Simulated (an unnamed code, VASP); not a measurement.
**C (Diamond) in two plane-wave programs**

Wanted: the spread between two codes on one cell, functional and k mesh. The cell is taken from a series of runs on this material, whose earlier steps may have relaxed, scaled, displaced or heated it; both programs get it as it stands.

Calculated with the unnamed code; plane waves, with VASP 6.6.1 beside it; HSE06.

### 1. Set-up

It takes space group Fd-3m (No. 227, cubic). Conventional cell: a = 3.674 Å, b = 3.674 Å, c = 3.674 Å, α = 90.00°, β = 90.00°, γ = 90.00°. C has 4 C at 1.59 Å nearest.

### 2. VASP: single point, HSE06

With cell and atoms fixed, the geometry can't cause a difference; cores, projectors, grids and the points listed under the comparison can.

Lines of VASP's logs that name or quote its potential files are left out.

The run reads the wave functions of an earlier VASP run, which isn't shown here.

File INCAR:

```
SYSTEM = C
PREC = Accurate
ENCUT = 520
EDIFF = 1E-06
NELM = 100
ISMEAR = 0
SIGMA = 0.01
LREAL = .FALSE.
ALGO = Normal
LHFCALC = .TRUE.
AEXX = 0.25
GGA = PE
HFSCREEN = 0.208
LASPH = .TRUE.
NBANDS = 10
PRECFOCK = Fast
LORBIT = 11
LWAVE = .FALSE.
LCHARG = .FALSE.
KPAR = 8
ISIF = 2
```

File POSCAR:

```
C
1.0
    0.0000000000      1.8368711000      1.8368711000
    1.8368711000      0.0000000000      1.8368711000
    1.8368711000      1.8368711000      0.0000000000
C
2
Direct
    0.0000000000      0.0000000000      0.0000000000
    0.2500000000      0.2500000000      0.2500000000
```

File KPOINTS:

```
Automatic mesh
0
Gamma
6 6 6
0 0 0
```

PAW data sets: C (PBE family, release 64).

On the command line:

```console
mpirun -np 8 vasp_std
```

Numbers of over 12 decimals in the logs are rounded to 6 here.

Output:

```text
[banner, memory and clock lines left out]
running    8 mpi-ranks, on    1 nodes
 distrk:  each k-point on    1 cores,    8 groups
 distr:  one band on    1 cores,    1 groups

 POSCAR found type information on POSCAR C
 POSCAR found :  1 types and       2 ions
|                                                                             |
|           W    W    AA    RRRRR   N    N  II  N    N   GGGG   !!!           |
|           W    W   A  A   R    R  NN   N  II  NN   N  G    G  !!!           |
|           W    W  A    A  R    R  N N  N  II  N N  N  G       !!!           |
|           W WW W  AAAAAA  RRRRR   N  N N  II  N  N N  G  GGG   !            |
|           WW  WW  A    A  R   R   N   NN  II  N   NN  G    G                |
|           W    W  A    A  R    R  N    N  II  N    N   GGGG   !!!           |
|                                                                             |
|     For optimal performance we recommend to set                             |
|       NCORE = 2 up to number-of-cores-per-socket                            |
|     NCORE specifies how many cores store one orbital (NPAR=cpu/NCORE).      |
|     This setting can greatly improve the performance of VASP for DFT.       |
|     The default, NCORE=1 might be grossly inefficient on modern             |
|     multi-core architectures or massively parallel machines. Do your        |
|     Unfortunately you need to use the default for GW and RPA                |
|     calculations (for HF NCORE is supported but not extensively tested      |
|     yet).                                                                   |
|                                                                             |

 LDA part: xc-table for (Slater+PW92), standard interpolation
 found WAVECAR, reading the header
 POSCAR, INCAR and KPOINTS ok, starting setup
 FFT: planning ... GRIDC
 FFT: planning ... GRID_SOFT
 FFT: planning ... GRID
 reading WAVECAR
 the WAVECAR file was read successfully
 initial charge from wavefunction
 entering main loop
       N       E                     dE             d eps       ncg     rms          rms(c)
DAV:   1    -0.208772441854E+02   -0.20877E+02   -0.30542E-01   324   0.420E+00    0.705E-01
DAV:   2    -0.208774157523E+02   -0.17157E-03   -0.14792E-03   340   0.326E-01    0.443E-01
DAV:   3    -0.208767208342E+02    0.69492E-03   -0.46096E-04   330   0.174E-01    0.238E-01
DAV:   4    -0.208765359535E+02    0.18488E-03   -0.14582E-04   326   0.101E-01    0.125E-01
DAV:   5    -0.208764882317E+02    0.47722E-04   -0.33864E-05   342   0.491E-02    0.672E-02
DAV:   6    -0.208764747259E+02    0.13506E-04   -0.79537E-06   338   0.243E-02    0.362E-02
DAV:   7    -0.208764707480E+02    0.39780E-05   -0.19627E-06   326   0.124E-02    0.196E-02
DAV:   8    -0.208764695163E+02    0.12316E-05   -0.55950E-07   166   0.695E-03    0.103E-02
DAV:   9    -0.208764691637E+02    0.35264E-06   -0.15434E-07   164   0.396E-03
   1 F= -.20876469E+02 E0= -.20876469E+02  d E =-.991573-123
```

Parts of OUTCAR (step 2):

```text
ion  position               nearest neighbor table
   1  0.000  0.000  0.000-   2 1.59   2 1.59   2 1.59   2 1.59
   2  0.250  0.250  0.250-   1 1.59   1 1.59   1 1.59   1 1.59

  LATTYP: Found a face centered cubic cell.
 ALAT       =     3.6737422000

 Subroutine GETGRP returns: Found 48 space group operations
 (whereof 24 operations were pure point group operations)

The static configuration has the point symmetry T_d .
 The point group associated with its full space group is O_h .

 Found     16 irreducible k-points:

   k-points           NKPTS =     16   k-points in BZ     NKDIM =    216   number of bands    NBANDS=     10

   dimension x,y,z NGX =    20 NGY =   20 NGZ =   20
   dimension x,y,z NGXF=    40 NGYF=   40 NGZF=   40

   ENCUT  =  520.0 eV  38.22 Ry    6.18 a.u.   4.83  4.83  4.83*2*pi/ulx,y,z

   NELECT =       8.0000    total number of electrons

 k-points in reciprocal lattice and weights: Automatic mesh
   0.00000000  0.00000000  0.00000000       0.005
   0.16666667  0.00000000  0.00000000       0.037
   0.33333333  0.00000000  0.00000000       0.037
   0.50000000  0.00000000  0.00000000       0.019
   0.16666667  0.16666667  0.00000000       0.028
   0.33333333  0.16666667  0.00000000       0.111
   0.50000000  0.16666667  0.00000000       0.111
  -0.33333333  0.16666667  0.00000000       0.111
  -0.16666667  0.16666667  0.00000000       0.056
[...]
-0.33333333  0.33333333  0.16666667       0.111
  -0.33333333  0.50000000  0.16666667       0.056

  exchange ACFDT corr.  =         0.00000000  see jH, gK, PRB 81, 115126

 average (electrostatic) potential at core
       1 -42.9560       2 -42.9560

 E-fermi :   8.0518

 k-point     1 :       0.0000    0.0000    0.0000
  band No.  band energies     occupation
      1     -14.4339      2.00000
      2       7.8863      2.00000
      3       7.8863      2.00000
      4       7.8863      2.00000
      5      14.5919      0.00000
      6      14.5919      0.00000
      7      14.5919      0.00000
      8      21.0751      0.00000
      9      27.5739      0.00000
    ...

 k-point     2 :       0.1667    0.0000    0.0000
  band No.  band energies     occupation
      1     -13.6530      2.00000
      2       4.0520      2.00000
      3       6.8874      2.00000
      4       6.8874      2.00000
      5      15.9132      0.00000
      6      15.9132      0.00000
      7      16.1147      0.00000
      8      22.0482      0.00000
      9      28.6798      0.00000
    ...

 k-point     3 :       0.3333    0.0000    0.0000
  band No.  band energies     occupation
      1     -11.3741      2.00000
      2      -1.7775      2.00000
      3       5.5613      2.00000
      4       5.5613      2.00000
      5      16.8723      0.00000
      6      17.3005      0.00000
      7      17.3005      0.00000
      8      23.9944      0.00000
      9      29.3808      0.00000
    ...

  Total       -3.1475543     -3.1475543     -3.1475543      0.0000000      0.0000000      0.0000000
  in kB     -406.8344929   -406.8344929   -406.8344929      0.0000000      0.0000000      0.0000000
  external PRESSURE =    -406.8344929 kB  Pullay stress =       0.0000000 kB

  energy-cutoff  :      520.00
  volume of cell :       12.40
      direct lattice vectors                 reciprocal lattice vectors
     0.000000000  1.836871100  1.836871100    -0.272202007  0.272202007  0.272202007
     1.836871100  0.000000000  1.836871100     0.272202007 -0.272202007  0.272202007
     1.836871100  1.836871100  0.000000000     0.272202007  0.272202007 -0.272202007

 POSITION                                       TOTAL-FORCE (eV/Angst)
 -----------------------------------------------------------------------------------
      0.00000      0.00000      0.00000         0.000000      0.000000      0.000000
      0.91844      0.91844      0.91844        -0.000000     -0.000000      0.000000
 -----------------------------------------------------------------------------------
    total drift:                               -0.000000      0.000000      0.000000

  FREE ENERGIE OF THE ION-ELECTRON SYSTEM (eV)
  ---------------------------------------------------
  free  energy   TOTEN  =       -20.8764691637 eV

  energy  without entropy=      -20.8764691637  energy(sigma->0) =      -20.87646916

 total charge
# of ion       s       p       d       tot
------------------------------------------
    1        0.820   1.652   0.000   2.472
    2        0.820   1.652   0.000   2.472
--------------------------------------------------
tot          1.639   3.304   0.000   4.943

[... 3 further parts left out ...]
```

The run ends at a pressure of -40.68 GPa.

### 3. The unnamed code: single point, HSE06

The unnamed code runs on its PAW soft_1 files.

The same cell, functional and mesh now go to the unnamed code, which takes its cutoff from its data sets.

File input.yaml:

```yaml
crystal:
  lattice:
    - [0.0, 1.8368711, 1.8368711]
    - [1.8368711, 0.0, 1.8368711]
    - [1.8368711, 1.8368711, 0.0]
  atoms:
    - { symbol: C, position: [0.0, 0.0, 0.0] }
    - { symbol: C, position: [0.25, 0.25, 0.25] }
kpoints:
  mp_grid: { grid: [6, 6, 6] }
  band_path:
    path:
      - [0.0, 0.0, 0.0]
      - [0.5, 0.0, 0.5]
      - [0.625, 0.25, 0.625]
      - [0.375, 0.375, 0.75]
      - [0.5, 0.5, 0.5]
      - [0.5, 0.25, 0.75]
      - [0.35, 0.0, 0.35]
    npoints: 1
hamiltonian:
  xc: hse06
  pseudopotentials: { kind: paw, paw: { folder: soft_1 } }
scf:
  occupations: { method: fixed }
  n_extra_bands: 4
output:
  eigenvalues: true
```

On the command line:

```console
dft run input.yaml --threads 3 --pin off --max-ram 92160MiB --backend cuda --events-out ev --progress --plain --runs-dir out --devices 1 --max-vram 13GiB
```

Output:

```text
scf.n_extra_bands = 4 over 4 filled bands (N_el = 8.0): the run solves 8 bands
GPUs: using 1 of 1 available (devices: 1).
Engine: dft, x86_64-unknown-linux-gnu
Pseudopotentials: kind: paw
Pseudopotential: C, paw, valence charge 4, recommended cutoff 420 eV (normal), soft_1/C.paw
Functional definition: HSE06
  parameter a = 0.25
  parameter omega = 0.11/bohr
  exchange = pbe_x - a*pbe_x_sr(omega) + a*exact_x_sr(omega)
  correlation = pbe_c
davidson cushion auto → on  (no smearing: the cushion is to keep the highest requested band from converging to the state above it; pin scf.eigensolver.cushion to override)
device memory: the entry about to start is reckoned to put 0.3 GiB on a device that reports 49.1 GiB free (of which the cap on the GPU budget leaves the run 13.0 GiB)
GPU FFT provider: cuFFT
GPU libraries: cuBLAS 13.8.2, cuFFT 12.4.0, cuSOLVER 12.3.4
Crystal: 2 atoms, lattice volume = 12.396 Å³
Basis set: ecut = 420 eV, 259 PW (Γ)
Bands: 8, of which v1, the nominal top of the filled ones, is band 4 counted from 1 (3 counted from 0)
Symmetry: 48 space group operations
Space group: Fd-3m (ITA 227), of the structure as read, at distance tolerance 2.3e-5 Å
k-points: 16 of 216
Non-local potential: C, projectors of the file, l = 0: 2, l = 1: 2, l = 2: 1
PAW form: soft (Blöchl's): semilocal exchange-correlation on the pseudo side does not see the compensation charge
PAW frozen core: C, regenerated for the run's functional, and the local potential with it (the file was generated under x = pbe(κ = 0.804, μ = 0.219515), c = pbe(β = 0.066725))
PAW one-centre angular grid: C, 110 points (default); XC on 64 Gauss nodes
Initial density: superposition of atomic densities (chi_scale 0.1, normalization cell)
Initial wavefunctions: pseudopotential atomic-orbital guess
GPU buffer pool allocated for 5832 grid points (all kernels)
GPU transforms: local potential and band sums: pruned to the plane-wave sphere, on 18×18×18
Functional: x = pbe(κ = 0.804, μ = 0.219515), c = pbe(β = 0.066725), warm-up for x = pbe(κ = 0.804, μ = 0.219515) + 0.25 (exact − pbe) at short range (hse, ω = 0.207870 Å⁻¹), c = pbe(β = 0.066725); HSE06 as pw.x's `hse` composes it (authors' and Libxc's form: `xc: wpbeh`)
SCF iter   1: F=—  HF=-501.918736 eV  |F-HF|=—  |Δ(HF+E_count)|=         —  Δρ=1.20e-1  dr2=1.26e0  ethr=1.00e-1  ⟨swp⟩=3.6  Hψ=459  notcnv=0
preconditioner: auto → none  [insulator: Δε(μ)=4.488 eV  Ē_g=18.325 eV  n_scr=0 (ndim 8)  ℏωp=29.8 eV  f_vac=0.000]
SCF iter   2: F=—  HF=-501.539586 eV  |F-HF|=—  |Δ(HF+E_count)|=   3.79e-1  Δρ=4.94e-2  dr2=1.84e-1  ethr=1.57e-2  ⟨swp⟩=2.0  Hψ=320  notcnv=0
iter 3 solved again at ethr=1.52e-5 eV; its pass at ethr=2.30e-3 eV (dr2=1.22e-3 eV) is discarded
SCF iter   3: F=-501.502410 eV  HF=-501.501939 eV  |F-HF|=4.71e-4  |Δ(HF+E_count)|=   3.76e-2  Δρ=5.23e-3  dr2=1.14e-3  ethr=1.52e-5  ⟨swp⟩=3.0  Hψ=698  notcnv=0
SCF 1 stopped early in 3 iterations: F = -501.502410 eV  dr2 = 1.14e-3
  greatest PAW one-centre occupation: 0.634 electrons in one spin orbital (limit 2), on the C atom at site 1 (counted from 0), in its partial waves of l = 0
device memory: the entry about to start is reckoned to put 0.7 GiB on a device that reports 47.4 GiB free (of which the cap on the GPU budget leaves the run 13.0 GiB)
GPU FFT provider: cuFFT
GPU libraries: cuBLAS 13.8.2, cuFFT 12.4.0, cuSOLVER 12.3.4
Initial density: handed on by an earlier stage of this run
Initial wavefunctions: those handed on with the density
GPU buffer pool allocated for 5832 grid points (all kernels)
GPU transforms: local potential and band sums: pruned to the plane-wave sphere, on 18×18×18
Functional: x = pbe(κ = 0.804, μ = 0.219515) + 0.25 (exact − pbe) at short range (hse, ω = 0.207870 Å⁻¹), c = pbe(β = 0.066725); HSE06 as pw.x's `hse` composes it (authors' and Libxc's form: `xc: wpbeh`)
Exchange kernel: α = 0.2500, screened, ω = 0.2079 Å⁻¹, Wigner–Seitz truncation, v(0) = 1022.9291 eV·Å³, q-mesh 6×6×6, nearest image of the exchange supercell L = 15.59 Å, pair-density grid 12×12×12, without the augmentation charges, whose exchange is taken in its separable form by FFT convolution over the k-point mesh (sized by the pseudopotential files, 15×15×15 at the most), smooth part of the exact exchange by density-matrix convolution in up to 413.3 MiB of GPU memory as planned if the GPU has room (build and FFT work areas not counted)
Frozen-core exchange: fock
SCF iter   1: F=—  HF=-501.586227 eV  |F-HF|=—  |Δ(HF+E_count)|=         —  Δρ=1.49e-2  dr2=1.06e-2  ethr=1.42e-4  ⟨swp⟩=4.2  Hψ=546  notcnv=0
preconditioner: auto → none  [insulator: Δε(μ)=5.039 eV  Ē_g=20.865 eV  n_scr=0 (ndim 8)  ℏωp=29.8 eV  f_vac=0.000]
SCF iter   2: F=—  HF=-501.582767 eV  |F-HF|=—  |Δ(HF+E_count)|=   3.46e-3  Δρ=6.87e-3  dr2=1.94e-3  ethr=1.21e-4  ⟨swp⟩=2.0  Hψ=320  notcnv=0
SCF iter   3: F=—  HF=-501.584197 eV  |F-HF|=—  |Δ(HF+E_count)|=   1.43e-3  Δρ=1.45e-3  dr2=8.91e-5  ethr=2.30e-5  ⟨swp⟩=2.2  Hψ=324  notcnv=0
SCF iter   4: F=-501.584168 eV  HF=-501.584169 eV  |F-HF|=3.30e-7  |Δ(HF+E_count)|=   2.82e-5  Δρ=1.70e-4  dr2=2.06e-6  ethr=1.05e-6  ⟨swp⟩=2.1  Hψ=321  notcnv=0
SCF 2 stopped early in 4 iterations: F = -501.584168 eV  dr2 = 2.06e-6
  greatest PAW one-centre occupation: 0.635 electrons in one spin orbital (limit 2), on the C atom at site 1 (counted from 0), in its partial waves of l = 0
hybrid outer 1: dexx = +2.187e-3 eV, tail = 1.22e-5 eV
GPU FFT provider: cuFFT
GPU libraries: cuBLAS 13.8.2, cuFFT 12.4.0, cuSOLVER 12.3.4
GPU buffer pool allocated for 5832 grid points (all kernels)
GPU transforms: local potential and band sums: pruned to the plane-wave sphere, on 18×18×18
Exchange kernel: α = 0.2500, screened, ω = 0.2079 Å⁻¹, Wigner–Seitz truncation, v(0) = 1022.9291 eV·Å³, q-mesh 6×6×6, nearest image of the exchange supercell L = 15.59 Å, pair-density grid 12×12×12, without the augmentation charges, whose exchange is taken in its separable form by FFT convolution over the k-point mesh (sized by the pseudopotential files, 15×15×15 at the most), smooth part of the exact exchange by density-matrix convolution in up to 413.3 MiB of GPU memory as planned if the GPU has room (build and FFT work areas not counted)
Frozen-core exchange: fock
SCF iter   1: F=—  HF=-501.584189 eV  |F-HF|=—  |Δ(HF+E_count)|=         —  Δρ=7.85e-5  dr2=2.99e-7  ethr=7.65e-7  ⟨swp⟩=2.1  Hψ=322  notcnv=0
preconditioner: auto → none  [insulator: Δε(μ)=5.104 eV  Ē_g=20.865 eV  n_scr=0 (ndim 8)  ℏωp=29.8 eV  f_vac=0.000]
iter 2 solved again at ethr=6.93e-11 eV; its pass at ethr=2.84e-9 eV (dr2=5.54e-9 eV) is discarded
SCF iter   2: F=-501.584189 eV  HF=-501.584189 eV  |F-HF|=7.29e-9  |Δ(HF+E_count)|=   4.35e-8  Δρ=1.63e-5  dr2=1.03e-8  ethr=6.93e-11  ⟨swp⟩=2.1  Hψ=752  notcnv=0
SCF 3 converged in 2 iterations: F = -501.584189 eV  dr2 = 1.03e-8
hybrid outer 2: dexx = +8.687e-8 eV, tail = 2.78e-8 eV, Δε = 1.72e-3 eV (about 1.08e-4 eV left of the loop's levels)
device memory: the entry about to start is reckoned to put 0.2 GiB on a device that reports 36.1 GiB free (of which the cap on the GPU budget leaves the run 13.0 GiB)
NSCF: frozen V_eff on 7 k-points
hybrid SCF converged: 2 outer / 6 inner (+3 warm-up), last move |dexx| = 8.69e-8 eV, tail = 2.78e-8 eV
Stability not checked: this state was not tested for a lower state beside it, because the functional holds exact exchange (a hybrid, or Hartree-Fock), whose exchange loop this test does not read (fock_operator; see scf.lower_state_search)
Free energy (F): -501.584189 eV
Frozen-core exchange: fock
Harris-Foulkes:  -501.584189 eV  (|F-HF|=7.29e-9)
Internal energy: -501.584189 eV  (E = F + TS)
E sigma→0 (E₀):  -501.584189 eV
Fermi energy:    11.192087 eV
--- Per-component energies (eV) ---
  E_band       = 15.245126
  E_kinetic    = 173.549481
  E_local      = -115.635237  (includes V_loc(G=0)·N_el)
  E_nonlocal   = 44.137821
  E_hartree    = 27.422708
  E_xc         = -76.197341
  E_vxc        = -93.057547  (∫ρ·V_xc dr)
  E_exx        = -17.813474  (= α·E_x^exact, valence–valence)
  E_paw        = -199.187178  (= ΣΔE_a)
  E_vpaw       = -12.968101  (= ΣTr[D̂ρ^β])
  E_aug_tail   = 0.000034  (compensation charges beyond the density's cutoff)
  E_ewald      = -337.826566
  E_core_change = -0.034436  (= ΣΔE_core)
  E_smearing   = -0.000000  (= −TS)
  E_closure    = 0.000000  (closes the sum)
  Σ components = -501.584189   (vs F -501.584189, Δ=0.00e0)
--- Band table (eV; the first three rows and the last of 16) ---
  k-point 0: bands = ["-11.1298", "11.1921", "11.1921", "11.1921", "17.9040", "17.9040", "17.9040", "24.3281"]
  k-point 1: bands = ["-10.3489", "7.3598", "10.1931", "10.1931", "19.2234", "19.2234", "19.4184", "25.3085"]
  k-point 2: bands = ["-8.0692", "1.5284", "8.8647", "8.8647", "20.1662", "20.6120", "20.6120", "27.2721"]
  k-point 15: bands = ["-1.7602", "-1.7602", "3.4187", "3.4187", "20.3798", "20.3798", "26.6160", "26.6160"]
```

Wall time 15 s (1 × NVIDIA H100 80GB HBM3 (shared by up to 6 runs) with 3 threads of AMD EPYC 7R13 (Zen 3), shared host); peak memory 0.99 GiB.

### 4. Differences

Known differences besides the potentials themselves: exact exchange at q = 0 is treated differently, which shows on coarse meshes; VASP keeps PBE cores, the unnamed code makes them for the functional; fixed occupations in the unnamed code, narrow Gaussian smearing in VASP; the cutoff is 420 eV in the unnamed code and 520 eV in VASP; VASP takes a coarser grid for exact exchange (PRECFOCK = Fast). Total energies have different zeros and are not compared.

Compared:

```
              quantity  unnamed  VASP  difference
gap on the k mesh (eV)   5.104  5.094      +0.010
```

A gap on the mesh is an upper bound, since the band edges may lie between its points.

### 5. Outcome

| Item | Value |
| --- | --- |
| difference in gap on the k mesh (single point, HSE06) | 0.0099 eV |

In words: The difference in gap on the k mesh is 0.0099 eV (single point, HSE06), within the 0.08 eV picked in this series as the mark of a large difference. How closely two codes agree says nothing of how well the functional describes the real material.

[Lines on the potential files, build, host, timing and source positions are cut from VASP's logs without a mark.]

[Logs are printed without paths, hosts, clocks, repeated set-up lines and the standing remarks that a program may print on its own settings, such as how far it seeks lower states.]

[Hosts, paths, dates, database ids (printed as entryN), source tags and the programs' standing remarks are cut or masked in the printed files.]

[VASP runs that did not converge can be left out without a line of their own.]
